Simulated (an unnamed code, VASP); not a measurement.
# SbSI: VASP beside the unnamed code, part 2 of 2

Aim: how closely do two programs agree when they are given the same cell, functional and k mesh? The cell is taken from a series of runs on this material, whose earlier steps may have relaxed, scaled, displaced or heated it; both programs get it as it stands.

VASP 6.6.1 and the unnamed code.

So far: The structure; the unnamed code: single point, PBE0.

**3. VASP: single point, PBE0**

Level of this step: PBE0; plane waves and PAW (Sb, S, I) (VASP).

The same cell, functional and mesh now go to VASP, with its own data sets.

Lines of VASP's logs that name or quote its potential files are left out.

The run reads the wave functions of an earlier VASP run, which isn't shown here.

Contents of INCAR:

```
SYSTEM = SbSI
PREC = Accurate
ENCUT = 400
EDIFF = 1E-06
NELM = 100
ISMEAR = 0
SIGMA = 0.01
LREAL = .FALSE.
ALGO = Normal
LHFCALC = .TRUE.
AEXX = 0.25
GGA = PE
LASPH = .TRUE.
NBANDS = 48
PRECFOCK = Fast
LORBIT = 11
LWAVE = .FALSE.
LCHARG = .FALSE.
KPAR = 2
NCORE = 8
ISIF = 2
```

Contents of POSCAR:

```
SbSI
1.0
    9.1505490000      0.0000000000      0.0000000000
    0.0000000000     10.7029020000      0.0000000000
    0.0000000000      0.0000000000      4.1432200000
Sb S I
4 4 4
Direct
    0.6043760000      0.3778160000      0.2810160000
    0.3956240000      0.6221840000      0.7810160000
    0.8956240000      0.8778160000      0.7810160000
    0.1043760000      0.1221840000      0.2810160000
    0.3500230000      0.4598030000      0.2673260000
    0.6499770000      0.5401970000      0.7673260000
    0.1499770000      0.9598030000      0.7673260000
    0.8500230000      0.0401970000      0.2673260000
    0.0098480000      0.6822300000      0.2609580000
    0.9901520000      0.3177700000      0.7609580000
    0.4901520000      0.1822300000      0.7609580000
    0.5098480000      0.8177700000      0.2609580000
```

Contents of KPOINTS:

```
Automatic mesh
0
Gamma
2 2 4
0 0 0
```

Potentials, in the order of the species: Sb, S and I (PBE family, release 64).

On the command line:

```
mpirun -np 16 vasp_std
```

Numbers of over 12 decimals in the logs are rounded to 6 here.

Output:

```text
[banner, memory and clock lines left out]
running   16 mpi-ranks, on    1 nodes
 distrk:  each k-point on    8 cores,    2 groups
 distr:  one band on    8 cores,    1 groups

 POSCAR found type information on POSCAR SbS I
 POSCAR found :  3 types and      12 ions
 LDA part: xc-table for (Slater+PW92), standard interpolation
 found WAVECAR, reading the header
 POSCAR, INCAR and KPOINTS ok, starting setup
 FFT: planning ... GRIDC
 FFT: planning ... GRID_SOFT
 FFT: planning ... GRID
 reading WAVECAR
 the WAVECAR file was read successfully
 initial charge from wavefunction
 entering main loop
       N       E                     dE             d eps       ncg     rms          rms(c)
DAV:   1    -0.586557047290E+02   -0.58656E+02   -0.67479E+00  1152   0.102E+01    0.241E+01
DAV:   2    -0.587162440713E+02   -0.60539E-01   -0.35853E-01  1232   0.254E+00    0.167E+01
DAV:   3    -0.587007195833E+02    0.15524E-01   -0.32724E-02  1304   0.769E-01    0.109E+01
DAV:   4    -0.586986463868E+02    0.20732E-02   -0.10386E-02  1208   0.367E-01    0.676E+00
DAV:   5    -0.586982520031E+02    0.39438E-03   -0.13110E-03  1304   0.130E-01    0.402E+00
DAV:   6    -0.586979450260E+02    0.30698E-03   -0.34632E-04  1240   0.657E-02    0.238E+00
DAV:   7    -0.586978884857E+02    0.56540E-04   -0.20546E-04  1216   0.471E-02    0.140E+00
DAV:   8    -0.586978975792E+02   -0.90936E-05   -0.49084E-05  1384   0.231E-02    0.831E-01
DAV:   9    -0.586979065822E+02   -0.90029E-05   -0.74888E-06  1248   0.999E-03    0.499E-01
DAV:  10    -0.586979138567E+02   -0.72746E-05   -0.28124E-06   880   0.686E-03    0.299E-01
DAV:  11    -0.586979192396E+02   -0.53829E-05   -0.13623E-06   576   0.489E-03    0.179E-01
DAV:  12    -0.586979227163E+02   -0.34767E-05   -0.50780E-07   576   0.311E-03    0.107E-01
DAV:  13    -0.586979248380E+02   -0.21217E-05   -0.20974E-07   576   0.202E-03    0.639E-02
DAV:  14    -0.586979261105E+02   -0.12725E-05   -0.10643E-07   576   0.144E-03    0.381E-02
DAV:  15    -0.586979268624E+02   -0.75191E-06   -0.53137E-08   576   0.100E-03
   1 F= -.58697927E+02 E0= -.58697927E+02  d E =-.314150E-14
```

Parts of OUTCAR (step 3):

```text
ion  position               nearest neighbor table
   1  0.604  0.378  0.281-   5 2.49   6 2.69   6 2.78  11 3.07  11 3.18
   2  0.396  0.622  0.781-   6 2.49   5 2.69   5 2.78  12 3.07  12 3.18
   3  0.896  0.878  0.781-   7 2.49   8 2.69   8 2.78   9 3.07   9 3.18
   4  0.104  0.122  0.281-   8 2.49   7 2.69   7 2.78  10 3.07  10 3.18
   5  0.350  0.460  0.267-   1 2.49   2 2.69   2 2.78
   6  0.650  0.540  0.767-   2 2.49   1 2.69   1 2.78
   7  0.150  0.960  0.767-   3 2.49   4 2.69   4 2.78
   8  0.850  0.040  0.267-   4 2.49   3 2.69   3 2.78
   9  0.010  0.682  0.261-   3 3.07   3 3.18
  10  0.990  0.318  0.761-   4 3.07   4 3.18
  11  0.490  0.182  0.761-   1 3.07   1 3.18
  12  0.510  0.818  0.261-   2 3.07   2 3.18

  LATTYP: Found a simple orthorhombic cell.
 ALAT       =     4.1432200000
 B/A-ratio  =     2.2085597675
 C/A-ratio  =     2.5832328479

 Subroutine GETGRP returns: Found  4 space group operations
 (whereof  1 operations were pure point group operations)

The static configuration has the point symmetry C_1 .
 The point group associated with its full space group is C_2v.

 Found     12 irreducible k-points:

   k-points           NKPTS =     12   k-points in BZ     NKDIM =     16   number of bands    NBANDS=     48

   dimension x,y,z NGX =    60 NGY =   70 NGZ =   28
   dimension x,y,z NGXF=   120 NGYF=  140 NGZF=   56

   ENCUT  =  400.0 eV  29.40 Ry    5.42 a.u.  14.92 17.45  6.76*2*pi/ulx,y,z

   NELECT =      72.0000    total number of electrons

 k-points in reciprocal lattice and weights: Automatic mesh
   0.00000000  0.00000000  0.00000000       0.062
   0.50000000  0.00000000  0.00000000       0.062
   0.00000000  0.50000000  0.00000000       0.062
   0.50000000  0.50000000  0.00000000       0.062
   0.00000000  0.00000000  0.25000000       0.125
   0.50000000  0.00000000  0.25000000       0.125
   0.00000000  0.50000000  0.25000000       0.125
   0.50000000  0.50000000  0.25000000       0.125
   0.00000000  0.00000000  0.50000000       0.062
   0.50000000  0.00000000  0.50000000       0.062
   0.00000000  0.50000000  0.50000000       0.062
   0.50000000  0.50000000  0.50000000       0.062

  exchange ACFDT corr.  =         0.00000000  see jH, gK, PRB 81, 115126

 average (electrostatic) potential at core
       1 -85.7573       2 -85.7573       3 -85.7573       4 -85.7573       5 -83.9038
       6 -83.9038       7 -83.9038       8 -83.9038       9 -87.7406      10 -87.7406
      11 -87.7406      12 -87.7406

 E-fermi :   2.1316

 k-point     1 :       0.0000    0.0000    0.0000
  band No.  band energies     occupation
    ...
     32       1.4867      2.00000
     33       1.5528      2.00000
     34       1.7150      2.00000
     35       1.7698      2.00000
     36       2.0080      2.00000
     37       5.4656      0.00000
     38       5.4863      0.00000
     39       5.8930      0.00000
     40       6.0732      0.00000
     41       6.2054      0.00000
    ...

 k-point     2 :       0.5000    0.0000    0.0000
  band No.  band energies     occupation
    ...
     32       1.4862      2.00000
     33       1.5658      2.00000
     34       1.5658      2.00000
     35       2.0302      2.00000
     36       2.0302      2.00000
     37       5.7243      0.00000
     38       5.7243      0.00000
     39       5.7781      0.00000
     40       5.7781      0.00000
     41       6.0798      0.00000
    ...

 k-point     3 :       0.0000    0.5000    0.0000
  band No.  band energies     occupation
    ...
     32       1.6406      2.00000
     33       1.9216      2.00000
     34       1.9216      2.00000
     35       2.0125      2.00000
     36       2.0125      2.00000
     37       5.3285      0.00000
     38       5.3285      0.00000
     39       5.8408      0.00000
     40       5.8408      0.00000
     41       5.9947      0.00000
    ...

  Total       -5.7503783     -4.9860160     -5.2676594      0.0000000      0.0000000      0.0000000
  in kB      -22.7049372    -19.6869099    -20.7989577      0.0000000      0.0000000      0.0000000
  external PRESSURE =     -21.0636016 kB  Pullay stress =       0.0000000 kB

  energy-cutoff  :      400.00
  volume of cell :      405.78
      direct lattice vectors                 reciprocal lattice vectors
     9.150549000  0.000000000  0.000000000     0.109283061  0.000000000  0.000000000
     0.000000000 10.702902000  0.000000000     0.000000000  0.093432604  0.000000000
     0.000000000  0.000000000  4.143220000     0.000000000  0.000000000  0.241358171

 POSITION                                       TOTAL-FORCE (eV/Angst)
 -----------------------------------------------------------------------------------
      5.53037      4.04373      1.16431        -0.458256      0.208908      0.083194
      3.62018      6.65917      3.23592         0.458256     -0.208908      0.083194
      8.19545      9.39518      3.23592         0.458256      0.208908      0.083194
      0.95510      1.30772      1.16431        -0.458256     -0.208908      0.083194
      3.20290      4.92123      1.10759         0.535153      0.099802     -0.053118
      5.94765      5.78168      3.17920        -0.535153     -0.099802     -0.053118
      1.37237     10.27268      3.17920        -0.535153      0.099802     -0.053118
      7.77818      0.43022      1.10759         0.535153     -0.099802     -0.053118
      0.09011      7.30184      1.08121        -0.031248      0.229646     -0.030076
      9.06043      3.40106      3.15282         0.031248     -0.229646     -0.030076
      4.48516      1.95039      3.15282         0.031248      0.229646     -0.030076
      4.66539      8.75251      1.08121        -0.031248     -0.229646     -0.030076
 -----------------------------------------------------------------------------------
    total drift:                                0.000000      0.000000     -0.000091

  FREE ENERGIE OF THE ION-ELECTRON SYSTEM (eV)
  ---------------------------------------------------
  free  energy   TOTEN  =       -58.6979268624 eV

  energy  without entropy=      -58.6979268624  energy(sigma->0) =      -58.69792686

 total charge
# of ion       s       p       d       tot
------------------------------------------
    1        1.334   0.973   0.068   2.374
    2        1.334   0.973   0.068   2.374
    3        1.334   0.973   0.068   2.374
    4        1.334   0.973   0.068   2.374
    5        1.360   2.311   0.000   3.671
    6        1.360   2.311   0.000   3.671
    7        1.360   2.311   0.000   3.671
    8        1.360   2.311   0.000   3.671
    9        1.513   2.826   0.012   4.351
   10        1.513   2.826   0.012   4.351
   11        1.513   2.826   0.012   4.351
   12        1.513   2.826   0.012   4.351
--------------------------------------------------
tot         16.826  24.438   0.319  41.583

[... 3 further parts left out ...]
```

The k-mesh is coarse for unscreened exact exchange, which converges slowly with it.

**4. Differences**

Known differences besides the potentials themselves: exact exchange at q = 0 is treated differently, which shows on coarse meshes; VASP keeps PBE cores, the unnamed code makes them for the functional; fixed occupations in the unnamed code, narrow Gaussian smearing in VASP; the data sets hold 152 valence electrons in the unnamed code (on its default PAW (the set named soft_2) files) and 72 in VASP; the cutoff is 420 eV in the unnamed code and 400 eV in VASP; VASP takes a coarser grid for exact exchange (PRECFOCK = Fast). Total energies have different zeros and are not compared.

Compared:

```tsv
quantity	unnamed code	VASP	difference
gap on the k mesh (eV)	3.116	3.105	+0.011
```

A gap on the mesh is an upper bound, since the band edges may lie between its points.

**5. Summary of results**

* difference in gap on the k mesh (single point, PBE0): 0.011 eV

In words: The difference in gap on the k mesh is 0.011 eV (single point, PBE0), within the 0.08 eV picked in this series as the mark of a large difference. The data sets hold unlike numbers of valence electrons (152 in the unnamed code and 72 in VASP), so part of the differences may come from the potentials. How closely two codes agree says nothing of how well the functional describes the real material.

[Lines on the potential files, build, host, timing and source positions are cut from VASP's logs without a mark.]

[Logs are printed without paths, hosts, clocks, repeated set-up lines and the standing remarks that a program may print on its own settings, such as how far it seeks lower states.]

[Hosts, paths, dates, database ids (printed as entryN), source tags and the programs' standing remarks are cut or masked in the printed files.]

[VASP runs that did not converge can be left out without a line of their own.]
